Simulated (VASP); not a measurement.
# Relaxed cell of TiAu: a test of cutoff and mesh, part 2 of 2

How far does the relaxed cell of TiAu depend on cutoff and k mesh? The starting structure is a computed structure from the Materials Project. The first relaxation on each setting starts from this cell expanded by 3 % in volume.

VASP 6.6.1.

Results so far: reference 16.20 Å³ an atom; a cutoff of 270 eV 16.15 Å³ an atom.

## 4. Relaxation with a 4×7×4 mesh

Level of this step: PBEsol, spin-polarised from an antiferromagnetic start; plane waves and PAW (Au, Ti_sv) (VASP).

Against step 2 the input has a 4×7×4 mesh (also changed: KPAR and NCORE). This run starts from the cell of an earlier relaxation, which isn't shown; the restart sets up the plane waves anew.

File INCAR:

```
SYSTEM = TiAu
PREC = Accurate
ENCUT = 450
EDIFF = 1E-06
NELM = 100
ISMEAR = 1
SIGMA = 0.15
LREAL = .FALSE.
ALGO = Normal
GGA = PS
NBANDS = 31
ISPIN = 2
MAGMOM = 0 0 1 -1
LASPH = .TRUE.
LMAXMIX = 4
LORBIT = 11
LWAVE = .FALSE.
LCHARG = .FALSE.
KPAR = 8
NCORE = 2
IBRION = 2
NSW = 50
ISIF = 3
EDIFFG = -0.006
```

File POSCAR:

```
TiAu
1.0
    4.6048993366      0.0000000000      0.0000000000
    0.0000000000      2.8887248694      0.0000000000
    0.0000000000      0.0000000000      4.8832616012
Au Ti
2 2
Direct
    0.7500000000      0.5000000000      0.6817804560
    0.2500000000      0.5000000000      0.3182195440
    0.7500000000      0.0000000000      0.1889381810
    0.2500000000      0.0000000000      0.8110618190
```

File KPOINTS:

```
Automatic mesh
0
Gamma
4 7 4
0 0 0
```

The projector-augmented-wave data sets are Au and Ti_sv (PBE family, release 64).

Run with:

```
> mpirun -np 16 vasp_std
```

The program printed:

```text
[banner, memory and clock lines left out]
running   16 mpi-ranks, on    1 nodes
[...]
[... a notice as in an earlier step ...]

 LDA part: xc-table for (Slater+PW92), standard interpolation
 POSCAR, INCAR and KPOINTS ok, starting setup
[...]
entering main loop
       N       E                     dE             d eps       ncg     rms          rms(c)
DAV:   1     0.488167249928E+03    0.48817E+03   -0.21156E+04  4464   0.158E+03
DAV:   2     0.183610751904E+02   -0.46981E+03   -0.44790E+03  4765   0.462E+02
DAV:   3    -0.266154698231E+02   -0.44977E+02   -0.43576E+02  7049   0.128E+02
DAV:   4    -0.297040827286E+02   -0.30886E+01   -0.30486E+01  5957   0.292E+01
[...]
DAV:  19    -0.261985930133E+02   -0.24363E-05   -0.88644E-06  4956   0.157E-02    0.401E-03
DAV:  20    -0.261985937071E+02   -0.69387E-06   -0.10360E-05  4797   0.169E-02    0.197E-03
DAV:  21    -0.261985939537E+02   -0.24652E-06   -0.29691E-06  3651   0.915E-03
   1 F= -.26198594E+02 E0= -.26193821E+02  d E =-.261986E+02  mag=    -0.0000
[...]
N       E                     dE             d eps       ncg     rms          rms(c)
DAV:   1    -0.261987752359E+02   -0.18153E-03   -0.60690E-03  4706   0.682E-01    0.931E-02
DAV:   2    -0.261986268551E+02    0.14838E-03   -0.60136E-04  4628   0.202E-01    0.384E-02
DAV:   3    -0.261986069357E+02    0.19919E-04   -0.89402E-05  6846   0.664E-02    0.143E-02
DAV:   4    -0.261986054325E+02    0.15032E-05   -0.17640E-05  5799   0.327E-02    0.124E-02
DAV:   5    -0.261986048009E+02    0.63160E-06   -0.39850E-06  5322   0.124E-02
   2 F= -.26198605E+02 E0= -.26193811E+02  d E =-.108472E-04  mag=    -0.0000
 trial-energy change:   -0.000011  1 .order   -0.000017   -0.000022   -0.000012
 step:   2.2424(harm=  2.2424)  dis= 0.00062  next Energy=   -26.198618 (dE=-0.243E-04)
 reached required accuracy - stopping structural energy minimisation
```

Wall time 22 s (16 MPI ranks of Intel Xeon Platinum 8259CL at 2.50GHz (Skylake/Cascade Lake), shared host); peak memory 3.4 GiB; 5.5 min of CPU time.

OUTCAR, selected parts (step 4):

```text
  Total       -0.0145683      0.0150462      0.0085692      0.0000000      0.0000000      0.0000000
  in kB       -0.3591489      0.3709291      0.2112542      0.0000000      0.0000000      0.0000000
  external PRESSURE =       0.0743448 kB  Pullay stress =       0.0000000 kB

 POSITION                                       TOTAL-FORCE (eV/Angst)
 -----------------------------------------------------------------------------------
      3.45316      1.44478      3.33016         0.000000      0.000000     -0.004510
      1.15105      1.44478      1.55475        -0.000000     -0.000000      0.004510
      3.45316      2.88957      0.92292         0.000000      0.000000     -0.000643
      1.15105      2.88957      3.96200        -0.000000      0.000000      0.000643
 -----------------------------------------------------------------------------------
    total drift:                               -0.000000     -0.000000      0.000000

  FREE ENERGIE OF THE ION-ELECTRON SYSTEM (eV)
  ---------------------------------------------------
  free  energy   TOTEN  =       -26.1986048009 eV

  energy  without entropy=      -26.1842244498  energy(sigma->0) =      -26.19381135

 magnetization (x)
# of ion       s       p       d       tot
------------------------------------------
    1       -0.000  -0.000  -0.000  -0.001
    2        0.000   0.000   0.000   0.001
    3        0.002   0.003   0.137   0.142
    4       -0.002  -0.003  -0.137  -0.142
--------------------------------------------------
tot          0.000   0.000   0.000   0.000

[... 1 part as in an earlier step ...]

[... 3 further parts left out ...]
[key lines of the parts left out:]
E-fermi :   9.8514
```

With a 4×7×4 mesh the cell ends at 16.247 Å³ an atom, +0.26 % from the reference, a by -0.2 %, b by +0.9 % and c by -0.4 %.

## 5. Relaxation with a cutoff of 600 eV

Against step 2 the input has ENCUT = 600. This run starts from the cell of an earlier relaxation, which isn't shown; the restart sets up the plane waves anew.

Changes to INCAR since step 4:

```diff
@@ -2,3 +2,3 @@
 PREC = Accurate
-ENCUT = 450
+ENCUT = 600
 EDIFF = 1E-06
@@ -18,4 +18,3 @@
 LCHARG = .FALSE.
-KPAR = 8
-NCORE = 2
+KPAR = 16
 IBRION = 2
```

File POSCAR:

```
TiAu
1.0
    4.6165505619      0.0000000000      0.0000000000
    0.0000000000      2.8652930474      0.0000000000
    0.0000000000      0.0000000000      4.9033623706
Au Ti
2 2
Direct
    0.7500000000      0.5000000000      0.6813459769
    0.2500000000      0.5000000000      0.3186540231
    0.7500000000      0.0000000000      0.1878373355
    0.2500000000      0.0000000000      0.8121626645
```

File KPOINTS:

```
Automatic mesh
0
Gamma
8 12 8
0 0 0
```

Run with:

```
> mpirun -np 16 vasp_std
```

The program printed:

```text
[... set-up lines as in an earlier step ...]
 entering main loop
       N       E                     dE             d eps       ncg     rms          rms(c)
DAV:   1     0.553853608188E+03    0.55385E+03   -0.25019E+04 21708   0.191E+03
DAV:   2     0.249955998073E+02   -0.52886E+03   -0.50483E+03 22750   0.523E+02
DAV:   3    -0.257575609203E+02   -0.50753E+02   -0.48819E+02 33668   0.142E+02
DAV:   4    -0.296635120164E+02   -0.39060E+01   -0.38576E+01 29761   0.343E+01
[...]
DAV:  16    -0.262182964950E+02   -0.50117E-05   -0.32752E-05 31197   0.337E-02    0.689E-03
DAV:  17    -0.262182976856E+02   -0.11906E-05   -0.90702E-06 22684   0.141E-02    0.361E-03
DAV:  18    -0.262182978154E+02   -0.12981E-06   -0.55307E-06 18775   0.126E-02
   1 F= -.26218298E+02 E0= -.26214164E+02  d E =-.262183E+02  mag=    -0.0000
[...]
reached required accuracy - stopping structural energy minimisation
```

The job ended after 70 s (16 MPI ranks; peak memory 12 GiB).

Parts of OUTCAR (step 5):

```text
  Total       -0.0082230     -0.0024065     -0.0070347      0.0000000      0.0000000      0.0000000
  in kB       -0.2031237     -0.0594453     -0.1737710      0.0000000      0.0000000      0.0000000
  external PRESSURE =      -0.1454467 kB  Pullay stress =       0.0000000 kB

 POSITION                                       TOTAL-FORCE (eV/Angst)
 -----------------------------------------------------------------------------------
      3.46241      1.43265      3.34089         0.000000      0.000000     -0.004431
      1.15414      1.43265      1.56248         0.000000     -0.000000      0.004431
      3.46241      0.00000      0.92103         0.000000      0.000000      0.001097
      1.15414      0.00000      3.98233         0.000000      0.000000     -0.001097
 -----------------------------------------------------------------------------------
    total drift:                                0.000000     -0.000000     -0.000000

  FREE ENERGIE OF THE ION-ELECTRON SYSTEM (eV)
  ---------------------------------------------------
  free  energy   TOTEN  =       -26.2182978154 eV

  energy  without entropy=      -26.2058950704  energy(sigma->0) =      -26.21416357

 magnetization (x)
# of ion       s       p       d       tot
------------------------------------------
    1        0.000  -0.000   0.000   0.000
    2       -0.000   0.000  -0.000  -0.000
    3        0.000   0.000   0.000   0.000
    4       -0.000  -0.000  -0.000  -0.000
--------------------------------------------------
tot          0.000   0.000   0.000   0.000

[... 2 parts as in an earlier step ...]

[... 2 further parts left out ...]
[key lines of the parts left out:]
E-fermi :   9.9022
```

With a cutoff of 600 eV the cell ends at 16.215 Å³ an atom, +0.06 % from the reference.

## 6. Relaxation with a 12×16×10 mesh

Against step 2 the input has a 12×16×10 mesh. This run starts from the cell of an earlier relaxation, which isn't shown; the restart sets up the plane waves anew.

Changes to INCAR since step 5:

```diff
@@ -2,3 +2,3 @@
 PREC = Accurate
-ENCUT = 600
+ENCUT = 450
 EDIFF = 1E-06
```

File POSCAR:

```
TiAu
1.0
    4.6217416482      0.0000000000      0.0000000000
    0.0000000000      2.8452493148      0.0000000000
    0.0000000000      0.0000000000      4.9232569573
Au Ti
2 2
Direct
    0.7500000000      0.5000000000      0.6801554091
    0.2500000000      0.5000000000      0.3198445909
    0.7500000000      0.0000000000      0.1862170123
    0.2500000000      0.0000000000      0.8137829877
```

File KPOINTS:

```
Automatic mesh
0
Gamma
12 16 10
0 0 0
```

Run with:

```
> mpirun -np 16 vasp_std
```

The program printed:

```text
[... set-up lines as in an earlier step ...]
 entering main loop
       N       E                     dE             d eps       ncg     rms          rms(c)
DAV:   1     0.491377708521E+03    0.49138E+03   -0.21143E+04 46903   0.158E+03
DAV:   2     0.191956130966E+02   -0.47218E+03   -0.45007E+03 49665   0.462E+02
DAV:   3    -0.264538373537E+02   -0.45649E+02   -0.44162E+02 74137   0.129E+02
DAV:   4    -0.296817709994E+02   -0.32279E+01   -0.31912E+01 62348   0.301E+01
[...]
DAV:  14    -0.262259214154E+02   -0.57046E-05   -0.30149E-05 69765   0.323E-02    0.102E-02
DAV:  15    -0.262259235348E+02   -0.21194E-05   -0.10599E-05 49569   0.203E-02    0.366E-03
DAV:  16    -0.262259238364E+02   -0.30164E-06   -0.14870E-06 31595   0.804E-03
   1 F= -.26225924E+02 E0= -.26223314E+02  d E =-.262259E+02  mag=    -0.0000
[...]
N       E                     dE             d eps       ncg     rms          rms(c)
DAV:   1    -0.262260820746E+02   -0.15854E-03   -0.42755E-03 52196   0.609E-01    0.897E-02
DAV:   2    -0.262259412572E+02    0.14082E-03   -0.53720E-04 49360   0.191E-01    0.354E-02
DAV:   3    -0.262259269942E+02    0.14263E-04   -0.82160E-05 71436   0.589E-02    0.140E-02
DAV:   4    -0.262259272730E+02   -0.27877E-06   -0.13657E-05 61427   0.282E-02    0.116E-02
DAV:   5    -0.262259281170E+02   -0.84403E-06   -0.32839E-06 52757   0.107E-02
   2 F= -.26225928E+02 E0= -.26223320E+02  d E =-.428054E-05  mag=    -0.0000
 trial-energy change:   -0.000004  1 .order   -0.000010   -0.000014   -0.000007
 step:   2.0794(harm=  2.0794)  dis= 0.00021  next Energy=   -26.225938 (dE=-0.143E-04)
 reached required accuracy - stopping structural energy minimisation
```

The job ended after 1.7 min (16 MPI ranks; peak memory 14 GiB; 26 min of CPU time).

Parts of OUTCAR (step 6):

```text
  Total        0.0058739     -0.0166807     -0.0066005      0.0000000      0.0000000      0.0000000
  in kB        0.1454338     -0.4130056     -0.1634237      0.0000000      0.0000000      0.0000000
  external PRESSURE =      -0.1436652 kB  Pullay stress =       0.0000000 kB

 POSITION                                       TOTAL-FORCE (eV/Angst)
 -----------------------------------------------------------------------------------
      3.46655      1.42220      3.34764        -0.000000      0.000000     -0.000354
      1.15552      1.42220      1.57438        -0.000000     -0.000000      0.000354
      3.46655      2.84439      0.91664        -0.000000      0.000000     -0.000117
      1.15552      2.84439      4.00538         0.000000      0.000000      0.000117
 -----------------------------------------------------------------------------------
    total drift:                                0.000000      0.000000     -0.000000

  FREE ENERGIE OF THE ION-ELECTRON SYSTEM (eV)
  ---------------------------------------------------
  free  energy   TOTEN  =       -26.2259281170 eV

  energy  without entropy=      -26.2181032072  energy(sigma->0) =      -26.22331981

 magnetization (x)
# of ion       s       p       d       tot
------------------------------------------
    1       -0.000  -0.000   0.000  -0.000
    2        0.000   0.000  -0.000   0.000
    3        0.000   0.000   0.000   0.000
    4       -0.000  -0.000  -0.000  -0.000
--------------------------------------------------
tot          0.000   0.000   0.000   0.000

[... 1 part as in an earlier step ...]

[... 3 further parts left out ...]
[key lines of the parts left out:]
E-fermi :   9.9446
```

With a 12×16×10 mesh the cell ends at 16.177 Å³ an atom, -0.17 % from the reference, a by +0.1 %, b by -0.7 % and c by +0.4 %.

## 7. Comparison

| run | volume (Å³/atom) | change (%) | pressure left (GPa) | core minutes |
| --- | --- | --- | --- | --- |
| reference | 16.205 | - | -0.02 | 243.0 |
| a cutoff of 270 eV | 16.149 | -0.35 | 0.0 | 75.5 |
| a 4×7×4 mesh | 16.247 | 0.26 | 0.01 | 38.9 |
| a cutoff of 600 eV | 16.215 | 0.06 | -0.01 | 191.0 |
| a 12×16×10 mesh | 16.177 | -0.17 | -0.01 | 222.0 |

Core minutes are wall time times ranks, summed over the relaxations behind a row (those for a bulk modulus apart), on shared hosts.

## 8. Summary of results

| Property | Result |
| --- | --- |
| volume of the reference | 16.20 Å³/atom |
| volume against the reference, a cutoff of 270 eV | -0.35 % |
| volume against the reference, a 4×7×4 mesh | +0.26 % |
| volume against the reference, a cutoff of 600 eV | +0.06 % |
| volume against the reference, a 12×16×10 mesh | -0.17 % |

In words: The volume moves most with a cutoff of 270 eV: -0.35 % against the reference (450 eV, 8×12×8 mesh). On finer settings it changes by +0.06 % with a cutoff of 600 eV and -0.17 % with a 12×16×10 mesh. The axes move most with a 4×7×4 mesh: a by -0.2 %, b by +0.9 % and c by -0.4 %, which partly cancels in the volume. A cell that shrinks at the lower cutoff is the usual mark of Pulay stress, the error that a plane-wave basis makes when it is kept while the volume changes. Further runs on this material are not shown.

[Lines on the potential files, build, host, timing and source positions are cut from VASP's logs without a mark.]

[Logs are printed without paths, hosts, clocks, repeated set-up lines and the standing remarks that a program may print on its own settings, such as how far it seeks lower states.]

[Hosts, paths, dates, database ids (printed as entryN), source tags and the programs' standing remarks are cut or masked in the printed files.]
